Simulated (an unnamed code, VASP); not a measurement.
## Cross-check of Al36Ga12N49 (start site: N_i (6-fold void)) between VASP and the unnamed code

One calculation is typed for both programs; each brings its own data sets. How far apart do they land? Of the first pair: The structure shown is the start of the unnamed-code relaxation below; VASP solves that cell, so the two are compared at the walk's first step.

Main program and level: unnamed code; plane waves, with VASP 6.6.1 beside it; PBEsol.

## Step 1: The starting structure

The cell holds 97 atoms: 36 Al, 12 Ga and 49 N. Its edges and angles: a = 10.087 Å, b = 9.390 Å, c = 10.836 Å, α = 90.0°, β = 90.0°, γ = 90.0°. It derives from Al3GaN4 (Al3GaN4 (Pm)). Nearest the centre at fractional (0.409, 0.288, 0.022): N97 at 0.05 Å, N55 at 1.82 Å, N60 at 1.86 Å, Al27 at 1.88 Å, Al23 at 1.89 Å, N74 at 1.99 Å, Al1 at 2.04 Å, N63 at 2.43 Å. The cell carries charge +1.

## Step 2: unnamed code: relaxation, PBEsol

The unnamed code runs on its default PAW (the set named soft_2) files.

The two programs are compared at the cell with which this relaxation starts, whose forces are those of its first step.

Input file input.yaml:

```yaml
crystal:
  lattice:
    - [5.04346018, 0.0, 0.00012639]
    - [0.0, 3.13005226, 0.0]
    - [-0.00322408, 0.0, 5.41800952]
  atoms:
    - { symbol: Al, position: [0.50022857, 0.5, 0.16733093] }
    - { symbol: Al, position: [0.00091951, 0.5, 0.83480524] }
    - { symbol: Al, position: [0.00108727, 0.0, 0.33169215] }
    - { symbol: Ga, position: [0.49941951, 0.0, 0.66620202] }
    - { symbol: "N", position: [0.11117457, 0.0, 0.66632662] }
    - { symbol: "N", position: [0.12245535, 0.5, 0.16715505] }
    - { symbol: "N", position: [0.6251239, 0.5, 0.84019356] }
    - { symbol: "N", position: [0.62319033, 0.0, 0.32629544] }
  supercell: [2, 3, 2]
  defects:
    - { interstitial: { symbol: "N", position: [0.408744, 0.288057, 0.022429] } }
total_charge: 1
basis:
  ecutwfc: 420
  xc_grid: 2
hamiltonian:
  xc: pbesol
kpoints:
  mp_grid: { grid: [1, 1, 1], shift: [0.25, 0.25, 0.25] }
magnetization:
  spin_polarized: true
  initial_magnetization: 2
  spin_locking: { lock_magnetization: hard }
scf:
  occupations: { method: fixed }
  max_iter: 100
output:
  forces: true
  charged_corrections: { epsilon: [4.99, 4.79, 4.8], static_epsilon: [9.98, 8.63, 8.67] }
relax:
  f_tol: 0.02
  max_steps: 80
  random_displacement: { amplitude: 0.05, seed: 6013 }
checkpoint:
  write: "../qp1_M2.relax.run"
  compress: false
  write_wavefunctions: true
  write_every: 100000
```

Launch:

```
$ dft run input.yaml --threads 4 --pin off --max-ram 14131MiB --backend cpu --events-out ev --progress --plain --runs-dir out
```

Numbers of over 12 decimals in the logs are rounded to 6 here.

Log:

```text
Engine: dft, x86_64-unknown-linux-gnu
Pseudopotentials: kind: paw
Pseudopotential: Al, paw, valence charge 3, recommended cutoff 420 eV (normal), Al.paw
Pseudopotential: Ga, paw, valence charge 13, recommended cutoff 420 eV (normal), Ga.paw
Pseudopotential: N, paw, valence charge 5, recommended cutoff 420 eV (normal), N.paw
Functional definition: PBEsol
  exchange = pbesol_x
  correlation = pbesol_c
Crystal: 97 atoms, lattice volume = 1026.364 Å³
Basis set: ecut = 420 eV, 20007 PW (Γ), exchange–correlation on 144×128×150 points (8 copies of the dense FFT grid, shifted against one another)
Bands: 352, of which v1, the nominal top of the filled ones, is band 254 counted from 1 (253 counted from 0)
Symmetry: 1 space group operations
k-points: 1
Non-local potential: Al, projectors of the file, l = 0: 2, l = 1: 2, l = 2: 1
Non-local potential: Ga, projectors of the file, l = 0: 2, l = 1: 2, l = 2: 3, l = 3: 1
Non-local potential: N, projectors of the file, l = 0: 2, l = 1: 2, l = 2: 1
PAW form: soft (Blöchl's): semilocal exchange-correlation on the pseudo side does not see the compensation charge
PAW frozen core: Al, regenerated for the run's functional, and the local potential with it (the file was generated under x = pbe(κ = 0.804, μ = 0.219515), c = pbe(β = 0.066725))
PAW frozen core: Ga, regenerated for the run's functional, and the local potential with it (the file was generated under x = pbe(κ = 0.804, μ = 0.219515), c = pbe(β = 0.066725))
PAW frozen core: N, regenerated for the run's functional, and the local potential with it (the file was generated under x = pbe(κ = 0.804, μ = 0.219515), c = pbe(β = 0.066725))
PAW one-centre angular grid: Al, 110 points (default); XC on 64 Gauss nodes
PAW one-centre angular grid: Ga, 590 points (default); XC on 64 Gauss nodes
PAW one-centre angular grid: N, 110 points (default); XC on 64 Gauss nodes
Initial density: superposition of atomic densities (chi_scale 0.1, normalization cell, long waves kept (reshape's long-wave potential 0.26 eV rms))
Starting moments: Σ|m| = 2 μB on 97 of 97 sites
Initial wavefunctions: pseudopotential atomic-orbital guess
Functional: x = pbesol(κ = 0.804, μ = 0.123457), c = pbesol(β = 0.046)
SCF iter   1: F=—  HF=-82522.075962 eV  |F-HF|=—  |Δ(HF+E_count)|=         —  Δρ=6.58e-2 (↑6.31e-2 ↓6.58e-2)  dr2=1.88e2  dr2_m=1.04e0  M=2.000 μB ∫|m|=2.050 μB  β_m=0.30  ethr=3.10e-3  ⟨swp⟩=5.0  Hψ=2118  notcnv=0  defer=190
preconditioner: auto → Resta (q_TF=auto, 2.427 Å⁻¹)  ε∞=3.7  [insulator: Δε(μ)=0.558 eV  Ē_g=15.881 eV  n_scr=252 (ndim 8)  ℏωp=26.1 eV  f_vac=0.000  ε∞_Penn≈3.7]
spin=Collinear: Resta preconditioning applied to the charge; magnetization (m = ρ↑ − ρ↓) channel mixes plain (no charge-response kernel on spin).
SCF iter   2: F=—  HF=-82479.926139 eV  |F-HF|=—  |Δ(HF+E_count)|=    4.21e1  Δρ=3.43e-2 (↑3.39e-2 ↓3.43e-2)  dr2=4.84e1  dr2_m=5.35e-1  M=2.000 μB ∫|m|=2.036 μB  β_m=0.44  ethr=3.10e-3  ⟨swp⟩=3.0  Hψ=1237  notcnv=0  defer=192
SCF iter   3: F=—  HF=-82465.897587 eV  |F-HF|=—  |Δ(HF+E_count)|=    1.40e1  Δρ=1.35e-2 (↑1.33e-2 ↓1.35e-2)  dr2=4.44e0  dr2_m=9.06e-2  M=2.000 μB ∫|m|=2.044 μB  β_m=0.63  ethr=3.10e-3  ⟨swp⟩=2.5  Hψ=1153  notcnv=0  defer=191
SCF iter   4: F=—  HF=-82464.961448 eV  |F-HF|=—  |Δ(HF+E_count)|=   9.36e-1  Δρ=5.26e-3 (↑4.99e-3 ↓5.26e-3)  dr2=1.23e0  dr2_m=1.09e-2  M=2.000 μB ∫|m|=2.069 μB  β_m=0.55  ethr=8.73e-4  ⟨swp⟩=3.0  Hψ=1381  notcnv=0  defer=192
SCF iter   5: F=—  HF=-82464.771245 eV  |F-HF|=—  |Δ(HF+E_count)|=   1.90e-1  Δρ=1.37e-3 (↑1.22e-3 ↓1.37e-3)  dr2=4.44e-2  dr2_m=1.04e-3  M=2.000 μB ∫|m|=2.077 μB  β_m=0.74  ethr=2.42e-4  ⟨swp⟩=3.0  Hψ=1032  notcnv=0  defer=192
SCF iter   6: F=—  HF=-82464.788366 eV  |F-HF|=—  |Δ(HF+E_count)|=   1.71e-2  Δρ=6.03e-4 (↑6.03e-4 ↓5.36e-4)  dr2=1.23e-2  dr2_m=1.25e-4  M=2.000 μB ∫|m|=2.083 μB  β_m=0.72  ethr=8.74e-6  ⟨swp⟩=3.0  Hψ=1132  notcnv=0  defer=192
SCF iter   7: F=—  HF=-82464.787842 eV  |F-HF|=—  |Δ(HF+E_count)|=   5.24e-4  Δρ=3.08e-4 (↑3.08e-4 ↓2.56e-4)  dr2=3.67e-3  dr2_m=8.43e-5  M=2.000 μB ∫|m|=2.082 μB  β_m=0.61  ethr=2.42e-6  ⟨swp⟩=3.0  Hψ=1032  notcnv=0  defer=192
SCF iter   8: F=—  HF=-82464.787494 eV  |F-HF|=—  |Δ(HF+E_count)|=   3.48e-4  Δρ=6.63e-5 (↑6.63e-5 ↓6.11e-5)  dr2=1.25e-4  dr2_m=4.78e-6  M=2.000 μB ∫|m|=2.083 μB  β_m=0.75  ethr=7.23e-7  ⟨swp⟩=2.0  Hψ=1122  notcnv=0  defer=192
SCF iter   9: F=—  HF=-82464.787561 eV  |F-HF|=—  |Δ(HF+E_count)|=   6.65e-5  Δρ=4.13e-5 (↑4.13e-5 ↓3.61e-5)  dr2=5.87e-5  dr2_m=1.36e-6  M=2.000 μB ∫|m|=2.082 μB  β_m=0.71  ethr=2.45e-8  ⟨swp⟩=2.0  Hψ=1024  notcnv=0  defer=192
SCF iter  10: F=-82464.787559 eV  HF=-82464.787559 eV  |F-HF|=5.07e-7  |Δ(HF+E_count)|=   1.54e-6  Δρ=8.12e-6 (↑7.12e-6 ↓8.12e-6)  dr2=2.18e-6  dr2_m=3.10e-8  M=2.000 μB ∫|m|=2.083 μB  ethr=1.97e-9  ⟨swp⟩=2.0  Hψ=1992  notcnv=0
[...]
--- Relaxed structure (12 steps of the walk, 12 accepted, 0 SCFs on fresh bases) ---
  F+E_penalty+E_count = -82471.56490713 eV   max|allowed force component| = 1.445e-2 eV/Å
  atoms:
    - { symbol: Al, position: [0.249110, 0.168235, 0.110471] }
    - { symbol: Al, position: [0.00124957, 0.168253, 0.418128] }
    - { symbol: Al, position: [0.00274829, -0.000523614, 0.167804] }
    - { symbol: Ga, position: [0.250816, -0.00108209, 0.339445] }
    - { symbol: N, position: [0.057389, 0.00130929, 0.334937] }
    - { symbol: N, position: [0.064810, 0.168246, 0.084837] }
    - { symbol: N, position: [0.313968, 0.168285, 0.421293] }
    - { symbol: N, position: [0.314191, -0.00220741, 0.170657] }
    - { symbol: Al, position: [0.250485, 0.168190, 0.583457] }
    - { symbol: Al, position: [0.00376082, 0.168235, 0.917092] }
    - { symbol: Al, position: [-0.00298066, 0.000764123, 0.662663] }
    - { symbol: Ga, position: [0.235982, -0.022754, 0.816148] }
    - { symbol: N, position: [0.047567, -0.00296278, 0.831066] }
    - { symbol: N, position: [0.061798, 0.168242, 0.584767] }
    - { symbol: N, position: [0.271093, 0.168217, 0.874327] }
    - { symbol: N, position: [0.312894, -0.00216737, 0.657291] }
    - { symbol: Al, position: [0.251061, 0.500756, 0.084921] }
    - { symbol: Al, position: [0.000659486, 0.502566, 0.417644] }
    - { symbol: Al, position: [0.00274225, 0.336998, 0.167812] }
    - { symbol: Ga, position: [0.250808, 0.337547, 0.339464] }
    - { symbol: N, position: [0.057376, 0.335196, 0.334942] }
    - { symbol: N, position: [0.062730, 0.501745, 0.083817] }
    - { symbol: N, position: [0.314780, 0.505161, 0.419960] }
    - { symbol: N, position: [0.314175, 0.338678, 0.170696] }
    - { symbol: Al, position: [0.250425, 0.505576, 0.580451] }
    - { symbol: Al, position: [-0.00248411, 0.504378, 0.919507] }
    - { symbol: Al, position: [-0.00298284, 0.335715, 0.662639] }
    - { symbol: Ga, position: [0.235963, 0.359149, 0.816106] }
    - { symbol: N, position: [0.047551, 0.339460, 0.831057] }
    - { symbol: N, position: [0.061820, 0.502377, 0.583608] }
    - { symbol: N, position: [0.312811, 0.499062, 0.920333] }
    - { symbol: N, position: [0.312921, 0.338571, 0.657295] }
    - { symbol: Al, position: [0.251056, 0.835657, 0.084916] }
    - { symbol: Al, position: [0.000670101, 0.833953, 0.417648] }
    - { symbol: Al, position: [0.00125739, 0.668250, 0.166491] }
    - { symbol: Ga, position: [0.250666, 0.668198, 0.330563] }
    - { symbol: N, position: [0.056904, 0.668248, 0.333022] }
    - { symbol: N, position: [0.062728, 0.834731, 0.083800] }
    - { symbol: N, position: [0.314758, 0.831390, 0.419931] }
    - { symbol: N, position: [0.313042, 0.668221, 0.161272] }
    - { symbol: Al, position: [0.250402, 0.830831, 0.580449] }
    - { symbol: Al, position: [-0.00250146, 0.832150, 0.919495] }
    - { symbol: Al, position: [0.00041657, 0.668238, 0.666835] }
    - { symbol: Ga, position: [0.250451, 0.668255, 0.835209] }
    - { symbol: N, position: [0.056564, 0.668242, 0.834279] }
    - { symbol: N, position: [0.061811, 0.834102, 0.583616] }
    - { symbol: N, position: [0.312862, 0.837442, 0.920393] }
    - { symbol: N, position: [0.311436, 0.668216, 0.665257] }
    - { symbol: Al, position: [0.759275, 0.168191, 0.089906] }
    - { symbol: Al, position: [0.501965, 0.168260, 0.419112] }
    - { symbol: Al, position: [0.504295, 0.00122236, 0.169833] }
    - { symbol: Ga, position: [0.751322, 0.00106606, 0.335238] }
[...]
- { symbol: Al, position: [0.748858, 0.168187, 0.583679] }
    - { symbol: Al, position: [0.534972, 0.168288, 0.925570] }
    - { symbol: Al, position: [0.502342, 0.00119169, 0.666989] }
    - { symbol: Ga, position: [0.754616, -0.000635953, 0.832873] }
[...]
- { symbol: Ga, position: [0.751320, 0.335328, 0.335236] }
[...]
- { symbol: Al, position: [0.501876, 0.500038, 0.918978] }
    - { symbol: Al, position: [0.502376, 0.335281, 0.666983] }
    - { symbol: Ga, position: [0.754648, 0.337058, 0.832873] }
[...]
- { symbol: Al, position: [0.750580, 0.834772, 0.085680] }
    - { symbol: Al, position: [0.502496, 0.833893, 0.418961] }
    - { symbol: Al, position: [0.501736, 0.668242, 0.166857] }
    - { symbol: Ga, position: [0.750755, 0.668210, 0.333721] }
[...]
- { symbol: N, position: [0.561661, 0.835622, 0.085075] }
    - { symbol: N, position: [0.813503, 0.834148, 0.421433] }
    - { symbol: N, position: [0.812597, 0.668209, 0.164025] }
    - { symbol: Al, position: [0.749880, 0.833605, 0.584256] }
    - { symbol: Al, position: [0.501895, 0.836467, 0.918984] }
    - { symbol: Al, position: [0.500728, 0.668239, 0.667552] }
    - { symbol: Ga, position: [0.747678, 0.668193, 0.834127] }
    - { symbol: N, position: [0.553911, 0.668235, 0.835246] }
    - { symbol: N, position: [0.561665, 0.834048, 0.585398] }
    - { symbol: N, position: [0.811288, 0.833392, 0.922006] }
    - { symbol: N, position: [0.811864, 0.668193, 0.665150] }
    - { symbol: N, position: [0.351819, 0.168554, -0.035871] }
```

The job ended after 3.5 min (4 threads of Intel Xeon Platinum 8488C (Sapphire Rapids), shared host; peak memory 3.9 GiB).

In the SCF lines HF is the Harris–Foulkes energy and dr2 the Hartree energy of the density residual, in eV; the loop may stop once dr2 is under the threshold and the program's other checks hold. Hψ counts applications of the Hamiltonian.

## Step 3: VASP: single point, PBEsol, start cell, pair 1

The same cell, functional and mesh now go to VASP, with its own data sets.

Lines of VASP's logs that name or quote its potential files are left out.

Input file INCAR:

```
SYSTEM = Al36Ga12N49
PREC = Accurate
ENCUT = 520
EDIFF = 1E-06
NELM = 200
ISMEAR = 0
SIGMA = 0.01
LREAL = Auto
ALGO = Normal
GGA = PS
NELECT = 508
NBANDS = 328
ISPIN = 2
MAGMOM = 0.01 0 0 -0 0 0 0 0 0 0 0 0 -0 0 -0 0 0 0 0 0 0 0 0.01 0 0 0 0 0 0 0 0 0 0 0 0 0 0 0.01 0 0.02 0 -0 0 0 0 0 0 0 0 0 0 0.03 0.03 -0 0.33 0.03 0 -0 0.01 0.03 0.03 0 -0 0.03 -0 -0 0 0 0 0 -0 0 0 0.01 0 0 0.01 -0 -0 0 0 0 0 0 0.01 0 0 0 0 0 0 0 0 0 0 0 0.33
LORBIT = 11
LWAVE = .FALSE.
LCHARG = .FALSE.
ISIF = 2
ISYM = 0
NUPDOWN = 2
LASPH = .TRUE.
GGA_COMPAT = .FALSE.
NCORE = 2
```

Input file POSCAR:

```
Al36Ga12N49
1.0
   10.0869203595      0.0000000000      0.0002527838
    0.0000000000      9.3901567821      0.0000000000
   -0.0064481587      0.0000000000     10.8360190400
Al Ga N
36 12 49
Direct
    0.2498463036      0.1714715779      0.0816925330
    0.9964516605      0.1686132656      0.4195277694
[... 2 atom lines left out ...]
    0.0008257506      0.1658051123      0.9128621641
[... 1 atom line left out ...]
    0.2530629909      0.4957258018      0.0834711555
[... 1 atom line left out ...]
    0.9994923946      0.3293297515      0.1629650263
[... 1 atom line left out ...]
    0.9988648592      0.5041026588      0.9199410088
[... 1 atom line left out ...]
    0.2535682668      0.8295422729      0.0832660868
[... 5 atom lines left out ...]
    0.7451684281      0.1663736864      0.0838361053
    0.4960379359      0.1689806717      0.4179728360
    0.5032304392      0.0002872157      0.1697171059
[... 1 atom line left out ...]
    0.5029213948      0.1681227520      0.9136028493
[... 1 atom line left out ...]
    0.7474689024      0.4985440721      0.0873567173
[... 1 atom line left out ...]
    0.5036151641      0.3375121495      0.1657918547
[... 1 atom line left out ...]
    0.4995691629      0.5019369867      0.9131847850
    0.4999179454      0.3349920638      0.6701915715
[... 2 atom lines left out ...]
    0.5040070922      0.6635220417      0.1639848166
[... 1 atom line left out ...]
    0.5012170306      0.8337960890      0.9128606423
[... 1 atom line left out ...]
    0.2515569039      0.0041982260      0.3353601906
    0.2522933388      0.0045442266      0.8330774605
    0.2492991273      0.3369770147      0.3364437593
    0.2527226072      0.3369929889      0.8349379124
[... 1 atom line left out ...]
    0.2542774741      0.6670533991      0.8313428289
[... 3 atom lines left out ...]
    0.7453362208      0.3358099415      0.8334317758
[... 3 atom lines left out ...]
    0.0568885952      0.1689330686      0.0846332602
    0.3100885704      0.1640215425      0.4168189072
    0.3093442586      0.0042215483      0.1612708317
[... 2 atom lines left out ...]
    0.3129036470      0.1709913942      0.9227699643
[... 2 atom lines left out ...]
    0.0654839300      0.5000021947      0.0859448884
[... 1 atom line left out ...]
    0.3153048317      0.3366545494      0.1641904919
    0.0514224811      0.3328258593      0.8306978760
[... 1 atom line left out ...]
    0.3158461107      0.4960191941      0.9198850724
    0.3122522676      0.3376038413      0.6604606398
[... 3 atom lines left out ...]
    0.3100605341      0.6636977576      0.1667009457
[... 2 atom lines left out ...]
    0.3158322013      0.8366726118      0.9220091000
[... 1 atom line left out ...]
    0.5528033586      0.9973889680      0.3300868379
    0.5588973777      0.1707058825      0.0856581846
[... 2 atom lines left out ...]
    0.5563923432      0.9947498214      0.8329904478
[... 1 atom line left out ...]
    0.8097010648      0.1707576388      0.9213724416
[... 1 atom line left out ...]
    0.5555220613      0.3303128022      0.3369628237
    0.5661119296      0.5001684326      0.0828064156
[... 1 atom line left out ...]
    0.8148890863      0.3311803064      0.1602497193
    0.5575792994      0.3355065387      0.8293819916
[... 1 atom line left out ...]
    0.8116701009      0.4961326108      0.9231574609
[... 2 atom lines left out ...]
    0.5568583543      0.8334563716      0.0813986421
[... 2 atom lines left out ...]
    0.5553744846      0.6618133375      0.8312754506
[... 3 atom lines left out ...]
    0.4063953219      0.2868855188      0.0184931633
```

Input file KPOINTS:

```
Points of the shifted mesh
1
Reciprocal
 0.2500000000  0.2500000000  0.2500000000 1
```

Potentials, in the order of the species: Al, Ga_d and N (PBE family, release 64).

Launch:

```
$ mpirun -np 8 vasp_std
```

Log:

```text
[banner, memory and clock lines left out]
running    8 mpi-ranks, on    1 nodes
[...]
|                                                                             |
|               ----> ADVICE to this user running VASP <----                  |
|                                                                             |
|     You enforced a specific xc type in the INCAR file but a different       |
|     [... a line on the potential file left out ...]
|     I HOPE YOU KNOW WHAT YOU ARE DOING!                                     |
|                                                                             |

 LDA part: xc-table for (Slater+PW92), standard interpolation
 POSCAR, INCAR and KPOINTS ok, starting setup
[...]
entering main loop
       N       E                     dE             d eps       ncg     rms          rms(c)
DAV:   1     0.721103120223E+04    0.72110E+04   -0.18383E+05  1312   0.195E+03
DAV:   2     0.129693191604E+04   -0.59141E+04   -0.55140E+04  1352   0.573E+02
DAV:   3    -0.597236651061E+03   -0.18942E+04   -0.17474E+04  1856   0.244E+02
DAV:   4    -0.815221437801E+03   -0.21798E+03   -0.21459E+03  1840   0.891E+01
DAV:   5    -0.827105280144E+03   -0.11884E+02   -0.11817E+02  2072   0.240E+01BRMIX: very serious problems
 the old and the new charge density differ
 old charge density:   509.00000 new  508.00000
    0.557E+01
DAV:   6    -0.724667732421E+03    0.10244E+03   -0.35944E+02  2368   0.608E+01    0.192E+01
DAV:   7    -0.726350219024E+03   -0.16825E+01   -0.43069E+01  1600   0.138E+01    0.133E+01
DAV:   8    -0.725664561955E+03    0.68566E+00   -0.59432E+00  2120   0.145E+01    0.473E+00
DAV:   9    -0.725564763771E+03    0.99798E-01   -0.81881E-01  1824   0.644E+00    0.164E+00
[...]
DAV:  17    -0.725567411909E+03   -0.11114E-04   -0.15084E-04  1640   0.377E-02    0.148E-02
DAV:  18    -0.725567412966E+03   -0.10576E-05   -0.18253E-05  1672   0.186E-02    0.889E-03
DAV:  19    -0.725567413299E+03   -0.33272E-06   -0.30060E-06  1056   0.180E-02
   1 F= -.72556741E+03 E0= -.72556741E+03  d E =-.146223E-15  mag=     2.0000
```

OUTCAR, selected parts (step 3):

```text
  FREE ENERGIE OF THE ION-ELECTRON SYSTEM (eV)
  ---------------------------------------------------
  free  energy   TOTEN  =      -725.5674132989 eV

  energy  without entropy=     -725.5674132989  energy(sigma->0) =     -725.56741330

 magnetization (x)
# of ion       s       p       d       tot
------------------------------------------
    1       -0.001  -0.003   0.000  -0.003
    2        0.000   0.000   0.000   0.000
    3        0.000   0.001   0.000   0.001
    4        0.000   0.000   0.000   0.000
    5       -0.000  -0.000   0.000  -0.000
    6        0.000  -0.000   0.000   0.000
    7        0.000  -0.000   0.000   0.000
    8       -0.000   0.000   0.000   0.000
    9        0.000   0.000   0.000   0.000
   10        0.000   0.001   0.000   0.002
   11        0.000   0.000   0.000   0.000
   12        0.000   0.000   0.000   0.000
   13        0.000   0.000   0.000   0.000
[...]
--------------------------------------------------
tot          0.135   1.376   0.017   1.529
```

The cell is charged against a uniform background.

The run ends at a pressure of 0.75 GPa, with forces up to 3.8 eV/Å.

## Step 4: Side by side

Known differences besides the potentials themselves: VASP starts from the moments at which the unnamed code ended; fixed occupations in the unnamed code, narrow Gaussian smearing in VASP; the cutoff is 420 eV in the unnamed code and 520 eV in VASP (PREC = Accurate, projectors in real space); the unnamed code makes its cores anew for this functional, VASP keeps those of its PBE data sets. Total energies have different zeros and are not compared.

Forces on 9 of the 97 atoms, those with the largest forces and the largest differences (eV/Å; atoms numbered as in POSCAR):

```tsv
atom	unnamed code x, y, z	VASP x, y, z
Al1	-1.809, -1.761, 2.331	-1.815, -1.758, 2.335
Al23	2.328, -1.140, -0.958	2.334, -1.141, -0.961
Al27	1.517, 0.548, 2.274	1.523, 0.554, 2.277
Ga40	-1.746, 0.470, -1.877	-1.741, 0.481, -1.870
N51	0.403, 1.443, 1.194	0.388, 1.423, 1.175
N55	0.344, 0.730, -0.641	0.318, 0.714, -0.678
N60	-1.231, 0.198, 2.106	-1.239, 0.195, 2.119
N74	1.655, -2.065, 0.703	1.661, -2.078, 0.705
N97	-2.295, 0.062, -3.095	-2.278, 0.086, -3.074
```

The forces differ by 8.7 meV/Å r.m.s., which is 1.1 % of the r.m.s. force of 0.821 eV/Å (both taken over all components). Moments aren't recorded for both runs of this pair, so they may hold unlike magnetic states. The cell carries a charge of +1 e against a uniform background, so its pressure also hangs on how the neutralising background is counted, and in a defect's cell a gap may be the spacing between its levels.

## Step 5: unnamed code: relaxation, PBEsol

This run makes the geometry at which the two programs are then compared.

The structure compared here is the end of the unnamed-code relaxation.

This is the run of step 2 again, met here at its other cell.

[end of part 1 of 2]

[Lines on the potential files, build, host, timing and source positions are cut from VASP's logs without a mark.]

[Logs are printed without paths, hosts, clocks, repeated set-up lines and the standing remarks that a program may print on its own settings, such as how far it seeks lower states.]

[Hosts, paths, dates, database ids (printed as entryN), source tags and the programs' standing remarks are cut or masked in the printed files.]

[VASP runs that did not converge can be left out without a line of their own.]
